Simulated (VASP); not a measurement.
# A VASP study of ZnCu3H6Cl2O6 (Herbertsmithite) (r2SCAN): structure first, properties next, part 5 of 7

Aim: relax ZnCu3H6Cl2O6 (Herbertsmithite) with r2SCAN, compute its properties on that cell and hold them against experiment. The start is a cell from a database of measured crystal structures.

VASP 6.6.1; r2SCAN, no spin polarisation; plane waves and PAW (Zn, Cu, H, Cl, O).

Still holding for the runs below: This run has no spin polarisation, although Cu can carry a moment. Its electron count is odd, so without a moment it is a metal by construction. Oxides and halides of Cu are often magnetic insulators, and a metal at this level, without U or exact exchange, may be an artefact.

So far. Step 4 (Bands along the symmetry lines (r2SCAN)): Of the bands kept, 1 crosses the Fermi level on this path. Step 5 (Total and projected DOS (r2SCAN)): The finer mesh and the other smearing move the Fermi level by +0.00 eV from the 5×5×5 run, a small shift, which tests the Fermi level alone. Of the states within 0.3 eV of the Fermi level, the largest shares in the PAW spheres are Cu d 64 % and O p 22 %. The rest lies in smaller channels or between the spheres.

### Step 6. Field gradients at the nuclei (r2SCAN)

Field gradients probe how far the charge around each nucleus departs from cubic symmetry; LASPH keeps the non-spherical terms inside the spheres.

INCAR reads:

```
SYSTEM = ZnCu3H6Cl2O6
PREC = Accurate
ENCUT = 520
EDIFF = 1E-07
NELM = 100
ISMEAR = 0
SIGMA = 0.05
LREAL = .FALSE.
ALGO = Normal
METAGGA = R2SCAN
LASPH = .TRUE.
NBANDS = 68
LORBIT = 11
LWAVE = .FALSE.
LCHARG = .FALSE.
KPAR = 8
LEFG = .TRUE.
```

POSCAR reads:

```
ZnCu3H6Cl2O6
1.0
    3.4799448626      2.0091471031      4.5103399292
   -3.4799448626      2.0091471031      4.5103399292
    0.0000000000     -4.0182942063      4.5103399292
Zn Cu H Cl O
1 3 6 2 6
Direct
    0.5000000000      0.5000000000      0.5000000000
    0.5000000000      0.5000000000      0.0000000000
    0.0000000000      0.5000000000      0.5000000000
    0.5000000000      0.0000000000      0.5000000000
    0.2207400231      0.8188594104      0.2207400231
    0.2207400231      0.2207400231      0.8188594104
    0.8188594104      0.2207400231      0.2207400231
    0.7792599769      0.1811405896      0.7792599769
    0.1811405896      0.7792599769      0.7792599769
    0.7792599769      0.7792599769      0.1811405896
    0.1791796702      0.1791796702      0.1791796702
    0.8208203298      0.8208203298      0.8208203298
    0.2654830559      0.6397545405      0.2654830559
    0.2654830559      0.2654830559      0.6397545405
    0.6397545405      0.2654830559      0.2654830559
    0.7345169441      0.3602454595      0.7345169441
    0.3602454595      0.7345169441      0.7345169441
    0.7345169441      0.7345169441      0.3602454595
```

KPOINTS reads:

```
Automatic mesh
0
Gamma
5 5 5
0 0 0
```

The projector-augmented-wave data sets are Zn, Cu, H, Cl and O (PBE family, release 64).

Launch:

```
$ mpirun -np 8 vasp_std
```

Log:

```text
[... set-up lines as in an earlier step ...]
 entering main loop
       N       E                     dE             d eps       ncg     rms          rms(c)
DAV:   1     0.122976147519E+04    0.12298E+04   -0.44825E+04  2588   0.186E+03
DAV:   2     0.105365807085E+03   -0.11244E+04   -0.10271E+04  2736   0.501E+02
DAV:   3    -0.142423967332E+03   -0.24779E+03   -0.23665E+03  2984   0.240E+02
DAV:   4    -0.165229969555E+03   -0.22806E+02   -0.22474E+02  3824   0.766E+01
DAV:   5    -0.165895154813E+03   -0.66519E+00   -0.66288E+00  3896   0.138E+01    0.251E+01
DAV:   6    -0.131055987581E+03    0.34839E+02   -0.92432E+01  3928   0.118E+02    0.162E+01
DAV:   7    -0.127199041220E+03    0.38569E+01   -0.21545E+01  3448   0.129E+02    0.842E+00
DAV:   8    -0.127699099385E+03   -0.50006E+00   -0.49598E+00  3184   0.179E+01    0.351E+00
DAV:   9    -0.127716372218E+03   -0.17273E-01   -0.42694E-01  3968   0.997E+00    0.176E+00
DAV:  10    -0.127741592559E+03   -0.25220E-01   -0.15660E-01  3736   0.342E+00    0.507E-01
DAV:  11    -0.127741924449E+03   -0.33189E-03   -0.22354E-02  4072   0.206E+00    0.212E-01
DAV:  12    -0.127742198925E+03   -0.27448E-03   -0.30868E-03  4336   0.839E-01    0.493E-02
DAV:  13    -0.127742378539E+03   -0.17961E-03   -0.11356E-03  3328   0.208E-01    0.517E-02
DAV:  14    -0.127742427098E+03   -0.48559E-04   -0.98143E-05  4016   0.129E-01    0.389E-02
DAV:  15    -0.127742385795E+03    0.41303E-04   -0.75519E-05  4432   0.129E-01    0.612E-03
DAV:  16    -0.127742383920E+03    0.18756E-05   -0.14179E-05  3816   0.273E-02    0.365E-03
DAV:  17    -0.127742382943E+03    0.97685E-06   -0.16297E-06  3848   0.105E-02    0.247E-03
DAV:  18    -0.127742381342E+03    0.16012E-05   -0.47181E-07  2984   0.483E-03    0.484E-04
DAV:  19    -0.127742380804E+03    0.53794E-06   -0.96815E-08  1560   0.375E-03    0.291E-04
DAV:  20    -0.127742380861E+03   -0.56949E-07   -0.24758E-08  1520   0.193E-03
ion   1
     0.0000000    -0.0000000    -0.0000000    -1.9880582    -0.0000000     0.0000000
     0.0000468    -0.0000000    -0.0000000    -1.9880582    -0.0000000     0.0000000
     0.0000645    -0.0000000    -0.0000000    -1.9880581    -0.0000000     0.0000000
     0.0000888    -0.0000000    -0.0000000    -1.9880581    -0.0000000     0.0000000
     0.0001223    -0.0000000    -0.0000000    -1.9880580    -0.0000000     0.0000000

     0.0000000    -0.0000000    -0.0000000    25.3909363    -0.0000000     0.0000001
     0.0000468    -0.0000000    -0.0000000    25.3899270    -0.0000000     0.0000001
     0.0000645    -0.0000000    -0.0000000    25.3893106    -0.0000000     0.0000001
     0.0000888    -0.0000000    -0.0000000    25.3882810    -0.0000000     0.0000001
     0.0001223    -0.0000000    -0.0000000    25.3865693    -0.0000000     0.0000001

ion   2
     0.0000000    -0.0000000    25.7808914    14.6188025    -0.0000000    -7.7186452
     0.0000464    -0.0000000    25.7808911    14.6188023    -0.0000000    -7.7186451
     0.0000639    -0.0000000    25.7808908    14.6188022    -0.0000000    -7.7186450
     0.0000880    -0.0000000    25.7808902    14.6188018    -0.0000000    -7.7186448
     0.0001211    -0.0000000    25.7808891    14.6188012    -0.0000000    -7.7186445

     0.0000000    -0.0000000    71.0542326    27.7173475    -0.0000000   -35.6460815
     0.0000464    -0.0000000    71.0570934    27.7192506    -0.0000000   -35.6465541
     0.0000639    -0.0000000    71.0588175    27.7204040    -0.0000000   -35.6468346
     0.0000880    -0.0000000    71.0616844    27.7223254    -0.0000000   -35.6472985
     0.0001211    -0.0000000    71.0664280    27.7255106    -0.0000000   -35.6480620

ion   3
     0.0000000     6.6845428   -12.8904457    14.6188025   -22.3269069     3.8593226
     0.0000464     6.6845427   -12.8904456    14.6188023   -22.3269066     3.8593226
     0.0000639     6.6845427   -12.8904454    14.6188022   -22.3269064     3.8593225
     0.0000880     6.6845425   -12.8904451    14.6188018   -22.3269059     3.8593224
     0.0001211     6.6845422   -12.8904446    14.6188012   -22.3269049     3.8593223

     0.0000000    30.8704122   -35.5271163    27.7173475   -61.5347705    17.8230408
     0.0000464    30.8708215   -35.5285467    27.7192506   -61.5372480    17.8232772
     0.0000639    30.8710644   -35.5294088    27.7204040   -61.5387411    17.8234174
     0.0000880    30.8714662   -35.5308422    27.7223254   -61.5412239    17.8236494
     0.0001211    30.8721274   -35.5332140    27.7255106   -61.5453320    17.8240311

ion   4
     0.0000000    -6.6845428   -12.8904457    14.6188025    22.3269069     3.8593226
     0.0000464    -6.6845427   -12.8904456    14.6188023    22.3269066     3.8593226
     0.0000639    -6.6845427   -12.8904454    14.6188022    22.3269064     3.8593225
     0.0000880    -6.6845425   -12.8904451    14.6188018    22.3269059     3.8593224
     0.0001211    -6.6845422   -12.8904446    14.6188012    22.3269049     3.8593223

     0.0000000   -30.8704122   -35.5271163    27.7173475    61.5347705    17.8230408
     0.0000464   -30.8708215   -35.5285467    27.7192506    61.5372480    17.8232772
     0.0000639   -30.8710644   -35.5294088    27.7204040    61.5387411    17.8234174
     0.0000880   -30.8714662   -35.5308422    27.7223254    61.5412239    17.8236494
     0.0001211   -30.8721274   -35.5332140    27.7255106    61.5453320    17.8240311

ion   5
     0.0000000    -7.3787361     3.8438326    -2.3687979    -6.6577134     4.2601153
     0.0000116    -7.3787361     3.8438326    -2.3687979    -6.6577134     4.2601153
     0.0000158    -7.3787361     3.8438326    -2.3687979    -6.6577134     4.2601153
     0.0000215    -7.3787361     3.8438326    -2.3687979    -6.6577134     4.2601153
     0.0000293    -7.3787361     3.8438326    -2.3687979    -6.6577134     4.2601153

     0.0000000    -7.7186329     4.0208964    -2.4779151    -6.9643968     4.4563548
     0.0000116    -7.7186329     4.0208964    -2.4779151    -6.9643968     4.4563548
     0.0000158    -7.7186329     4.0208964    -2.4779151    -6.9643968     4.4563548
     0.0000215    -7.7186329     4.0208964    -2.4779151    -6.9643968     4.4563548
     0.0000293    -7.7186329     4.0208963    -2.4779151    -6.9643968     4.4563548

ion   6
     0.0000000     0.0000000    -7.6876653    -2.3687979     0.0000000    -8.5202305
     0.0000116     0.0000000    -7.6876653    -2.3687979     0.0000000    -8.5202305
     0.0000158     0.0000000    -7.6876653    -2.3687979     0.0000000    -8.5202305
     0.0000215     0.0000000    -7.6876652    -2.3687979     0.0000000    -8.5202305
     0.0000293     0.0000000    -7.6876652    -2.3687979     0.0000000    -8.5202305

[...]
0.0000000     7.7186329     4.0208964    -2.4779151     6.9643968     4.4563548
     0.0000116     7.7186329     4.0208964    -2.4779151     6.9643968     4.4563548
     0.0000158     7.7186329     4.0208964    -2.4779151     6.9643968     4.4563548
     0.0000215     7.7186329     4.0208964    -2.4779151     6.9643968     4.4563548
     0.0000293     7.7186329     4.0208963    -2.4779151     6.9643968     4.4563548

ion  10
     0.0000000     0.0000000    -7.6876653    -2.3687979     0.0000000    -8.5202305
     0.0000116     0.0000000    -7.6876653    -2.3687979     0.0000000    -8.5202305
     0.0000158     0.0000000    -7.6876653    -2.3687979     0.0000000    -8.5202305
     0.0000215     0.0000000    -7.6876652    -2.3687979     0.0000000    -8.5202305
     0.0000293     0.0000000    -7.6876652    -2.3687979     0.0000000    -8.5202305

     0.0000000     0.0000000    -8.0417927    -2.4779151     0.0000000    -8.9127096
     0.0000116     0.0000000    -8.0417927    -2.4779151     0.0000000    -8.9127096
     0.0000158     0.0000000    -8.0417927    -2.4779151     0.0000000    -8.9127096
     0.0000215     0.0000000    -8.0417927    -2.4779151     0.0000000    -8.9127096
     0.0000293     0.0000000    -8.0417927    -2.4779151     0.0000000    -8.9127095

ion  11
     0.0000000    -0.0000000    -0.0000000    -0.4722364    -0.0000000     0.0000000
     0.0000382    -0.0000000    -0.0000000    -0.4722364    -0.0000000     0.0000000
     0.0000526    -0.0000000    -0.0000000    -0.4722364    -0.0000000     0.0000000
     0.0000724    -0.0000000    -0.0000000    -0.4722364    -0.0000000     0.0000000
     0.0000997    -0.0000000    -0.0000000    -0.4722364    -0.0000000     0.0000000

     0.0000000    -0.0000000    -0.0000000    -9.4741683    -0.0000000     0.0000000
     0.0000382    -0.0000000    -0.0000000    -9.4741335    -0.0000000     0.0000000
     0.0000526    -0.0000000    -0.0000000    -9.4741124    -0.0000000     0.0000000
     0.0000724    -0.0000000    -0.0000000    -9.4740774    -0.0000000     0.0000000
     0.0000997    -0.0000000    -0.0000000    -9.4740199    -0.0000000     0.0000000

ion  12
     0.0000000    -0.0000000    -0.0000000    -0.4722364    -0.0000000     0.0000000
     0.0000382    -0.0000000    -0.0000000    -0.4722364    -0.0000000     0.0000000
     0.0000526    -0.0000000    -0.0000000    -0.4722364    -0.0000000     0.0000000
     0.0000724    -0.0000000    -0.0000000    -0.4722364    -0.0000000     0.0000000
     0.0000997    -0.0000000    -0.0000000    -0.4722364    -0.0000000     0.0000000

     0.0000000    -0.0000000    -0.0000000    -9.4741683    -0.0000000     0.0000000
     0.0000382    -0.0000000    -0.0000000    -9.4741335    -0.0000000     0.0000000
     0.0000526    -0.0000000    -0.0000000    -9.4741124    -0.0000000     0.0000000
     0.0000724    -0.0000000    -0.0000000    -9.4740774    -0.0000000     0.0000000
     0.0000997    -0.0000000    -0.0000000    -9.4740199    -0.0000000     0.0000000

ion  13
     0.0000000    -2.7498174    -6.5019379    14.1406155    11.2616868     1.5876078
     0.0000293    -2.7498174    -6.5019379    14.1406154    11.2616867     1.5876078
     0.0000403    -2.7498174    -6.5019378    14.1406153    11.2616866     1.5876078
     0.0000555    -2.7498174    -6.5019377    14.1406151    11.2616865     1.5876078
     0.0000765    -2.7498174    -6.5019375    14.1406147    11.2616861     1.5876078

     0.0000000    -2.0648671   -22.5612093    44.9732549    39.0771608     1.1921516
     0.0000293    -2.0648673   -22.5612032    44.9732432    39.0771502     1.1921517
     0.0000403    -2.0648675   -22.5611991    44.9732354    39.0771431     1.1921518
     0.0000555    -2.0648678   -22.5611922    44.9732220    39.0771311     1.1921520
     0.0000765    -2.0648684   -22.5611805    44.9731996    39.0771109     1.1921523

ion  14
     0.0000000     0.0000000    13.0038758    14.1406155     0.0000000    -3.1752156
     0.0000293     0.0000000    13.0038757    14.1406154     0.0000000    -3.1752156
     0.0000403     0.0000000    13.0038756    14.1406153     0.0000000    -3.1752156
     0.0000555     0.0000000    13.0038754    14.1406151     0.0000000    -3.1752156
     0.0000765     0.0000000    13.0038750    14.1406147     0.0000000    -3.1752156

     0.0000000     0.0000000    45.1224186    44.9732549     0.0000000    -2.3843031
     0.0000293     0.0000000    45.1224064    44.9732432     0.0000000    -2.3843034
     0.0000403     0.0000000    45.1223982    44.9732354     0.0000000    -2.3843036
     0.0000555     0.0000000    45.1223843    44.9732220     0.0000000    -2.3843040
     0.0000765     0.0000000    45.1223610    44.9731996     0.0000000    -2.3843046

ion  15
     0.0000000     2.7498174    -6.5019379    14.1406155   -11.2616868     1.5876078
     0.0000293     2.7498174    -6.5019379    14.1406154   -11.2616867     1.5876078
     0.0000403     2.7498174    -6.5019378    14.1406153   -11.2616866     1.5876078
     0.0000555     2.7498174    -6.5019377    14.1406151   -11.2616865     1.5876078
     0.0000765     2.7498174    -6.5019375    14.1406147   -11.2616861     1.5876078

     0.0000000     2.0648671   -22.5612093    44.9732549   -39.0771608     1.1921516
     0.0000293     2.0648673   -22.5612032    44.9732432   -39.0771502     1.1921517
     0.0000403     2.0648675   -22.5611991    44.9732354   -39.0771431     1.1921518
     0.0000555     2.0648678   -22.5611922    44.9732220   -39.0771311     1.1921520
     0.0000765     2.0648684   -22.5611805    44.9731996   -39.0771109     1.1921523

ion  16
     0.0000000    -2.7498174    -6.5019379    14.1406155    11.2616868     1.5876078
     0.0000293    -2.7498174    -6.5019379    14.1406154    11.2616867     1.5876078
     0.0000403    -2.7498174    -6.5019378    14.1406153    11.2616866     1.5876078
     0.0000555    -2.7498174    -6.5019377    14.1406151    11.2616865     1.5876078
     0.0000765    -2.7498174    -6.5019375    14.1406147    11.2616861     1.5876078

     0.0000000    -2.0648671   -22.5612093    44.9732549    39.0771608     1.1921516
     0.0000293    -2.0648673   -22.5612032    44.9732432    39.0771502     1.1921517
     0.0000403    -2.0648675   -22.5611991    44.9732354    39.0771431     1.1921518
     0.0000555    -2.0648678   -22.5611922    44.9732220    39.0771311     1.1921520
     0.0000765    -2.0648684   -22.5611805    44.9731996    39.0771109     1.1921523

ion  17
     0.0000000     2.7498174    -6.5019379    14.1406155   -11.2616868     1.5876078
     0.0000293     2.7498174    -6.5019379    14.1406154   -11.2616867     1.5876078
     0.0000403     2.7498174    -6.5019378    14.1406153   -11.2616866     1.5876078
     0.0000555     2.7498174    -6.5019377    14.1406151   -11.2616865     1.5876078
     0.0000765     2.7498174    -6.5019375    14.1406147   -11.2616861     1.5876078

     0.0000000     2.0648671   -22.5612093    44.9732549   -39.0771608     1.1921516
     0.0000293     2.0648673   -22.5612032    44.9732432   -39.0771502     1.1921517
     0.0000403     2.0648675   -22.5611991    44.9732354   -39.0771431     1.1921518
     0.0000555     2.0648678   -22.5611922    44.9732220   -39.0771311     1.1921520
     0.0000765     2.0648684   -22.5611805    44.9731996   -39.0771109     1.1921523

ion  18
     0.0000000     0.0000000    13.0038758    14.1406155     0.0000000    -3.1752156
     0.0000293     0.0000000    13.0038757    14.1406154     0.0000000    -3.1752156
     0.0000403     0.0000000    13.0038756    14.1406153     0.0000000    -3.1752156
     0.0000555     0.0000000    13.0038754    14.1406151     0.0000000    -3.1752156
     0.0000765     0.0000000    13.0038750    14.1406147     0.0000000    -3.1752156

     0.0000000     0.0000000    45.1224186    44.9732549     0.0000000    -2.3843031
     0.0000293     0.0000000    45.1224064    44.9732432     0.0000000    -2.3843034
     0.0000403     0.0000000    45.1223982    44.9732354     0.0000000    -2.3843036
     0.0000555     0.0000000    45.1223843    44.9732220     0.0000000    -2.3843040
     0.0000765     0.0000000    45.1223610    44.9731996     0.0000000    -2.3843046

   1 F= -.12774238E+03 E0= -.12773747E+03  d E =-.982831E-02
```

Run time: 2.5 min. Hardware: 8 MPI ranks of AMD EPYC 9R45, shared host; peak memory 4 GiB; 20 min of CPU time.

From OUTCAR (step 6):

```text
   NELECT =     101.0000    total number of electrons

 E-fermi :   1.9297

 k-point     1 :       0.0000    0.0000    0.0000
  band No.  band energies     occupation
    ...
     47       0.8867      2.00000
     48       0.8867      2.00000
     49       0.9339      2.00000
     50       1.8133      1.99900
     51       1.8133      1.99900
     52       2.9171      0.00000
     53       5.0783      0.00000
     54       8.6263      0.00000
     55       8.6263      0.00000
     56       9.2968      0.00000
    ...

  Total        0.0328164      0.0328164      0.0338940      0.0000000     -0.0000000      0.0000000
  in kB        0.2778801      0.2778801      0.2870043      0.0000000     -0.0000000      0.0000000
  external PRESSURE =       0.2809215 kB  Pullay stress =       0.0000000 kB

 POSITION                                       TOTAL-FORCE (eV/Angst)
 -----------------------------------------------------------------------------------
      0.00000     -0.00000      6.76551         0.000000     -0.000000     -0.000000
      0.00000      2.00915      4.51034         0.000000     -0.000000     -0.000000
     -1.73997     -1.00457      4.51034         0.000000     -0.000000     -0.000000
      1.73997     -1.00457      4.51034         0.000000     -0.000000     -0.000000
     -2.08142      1.20171      5.68456        -0.001829      0.001056     -0.001120
      0.00000     -2.40342      5.68456         0.000000     -0.002112     -0.001120
      2.08142      1.20171      5.68456         0.001829      0.001056     -0.001120
      2.08142     -1.20171      7.84646         0.001829     -0.001056      0.001120
     -2.08142     -1.20171      7.84646        -0.001829     -0.001056      0.001120
      0.00000      2.40342      7.84646         0.000000      0.002112      0.001120
      0.00000     -0.00000      2.42448         0.000000     -0.000000      0.001291
      0.00000     -0.00000     11.10654         0.000000      0.000000     -0.001291
     -1.30244      0.75197      5.28035        -0.002372      0.001369     -0.006656
      0.00000     -1.50393      5.28035         0.000000     -0.002739     -0.006656
      1.30244      0.75197      5.28035         0.002372      0.001369     -0.006656
      1.30244     -0.75197      8.25067         0.002372     -0.001369      0.006656
     -1.30244     -0.75197      8.25067        -0.002372     -0.001369      0.006656
      0.00000      1.50393      8.25067         0.000000      0.002739      0.006656
 -----------------------------------------------------------------------------------
    total drift:                                0.000000     -0.000000      0.000000

  FREE ENERGIE OF THE ION-ELECTRON SYSTEM (eV)
  ---------------------------------------------------
  free  energy   TOTEN  =      -127.7423808605 eV

  energy  without entropy=     -127.7325525543  energy(sigma->0) =     -127.73746671

 Electric field gradients after diagonalization (V/A^2)
 (convention: |V_zz| > |V_xx| > |V_yy|)
----------------------------------------------------------------------
 ion       V_xx      V_yy      V_zz     asymmetry (V_yy - V_xx)/ V_zz
----------------------------------------------------------------------
   1      16.051    16.051   -32.101       0.000
   2      56.574    50.801  -107.374       0.054
   3      56.574    50.801  -107.374       0.054
   4      56.574    50.801  -107.374       0.054
   5     -17.933   -16.124    34.057       0.053
   6     -17.933   -16.124    34.057       0.053
   7     -17.933   -16.124    34.057       0.053
   8     -17.933   -16.124    34.057       0.053
   9     -17.933   -16.124    34.057       0.053
  10     -17.933   -16.124    34.057       0.053
  11      -6.047    -6.047    12.094       0.000
  12      -6.047    -6.047    12.094       0.000
  13      57.126    27.357   -84.483       0.352
  14      57.126    27.357   -84.483       0.352
  15      57.126    27.357   -84.483       0.352
  16      57.126    27.357   -84.483       0.352
  17      57.126    27.357   -84.483       0.352
  18      57.126    27.357   -84.483       0.352
----------------------------------------------------------------------

[... 11 parts as in an earlier step ...]

[... 6 further parts left out ...]
```

This step gave:

| Quantity | Value |
| --- | --- |
| SCF cycles | 20 |
| bands | 68 |
| irreducible k-points | 19 |
| free energy (TOTEN) | -127.7424 eV |
| Fermi energy | 1.930 eV |
| pressure | 0.02809 GPa |

(Continued in part 6 of 7.)

[Lines on the potential files, build, host, timing and source positions are cut from VASP's logs without a mark.]

[Logs are printed without paths, hosts, clocks, repeated set-up lines and the standing remarks that a program may print on its own settings, such as how far it seeks lower states.]

[Hosts, paths, dates, database ids (printed as entryN), source tags and the programs' standing remarks are cut or masked in the printed files.]

[A measured line is paired with the nearest computed mode of its activity, which favours agreement.]

[In band tables of VASP the shares of atoms and orbitals are scaled to a sum of 1 inside the atoms' spheres.]
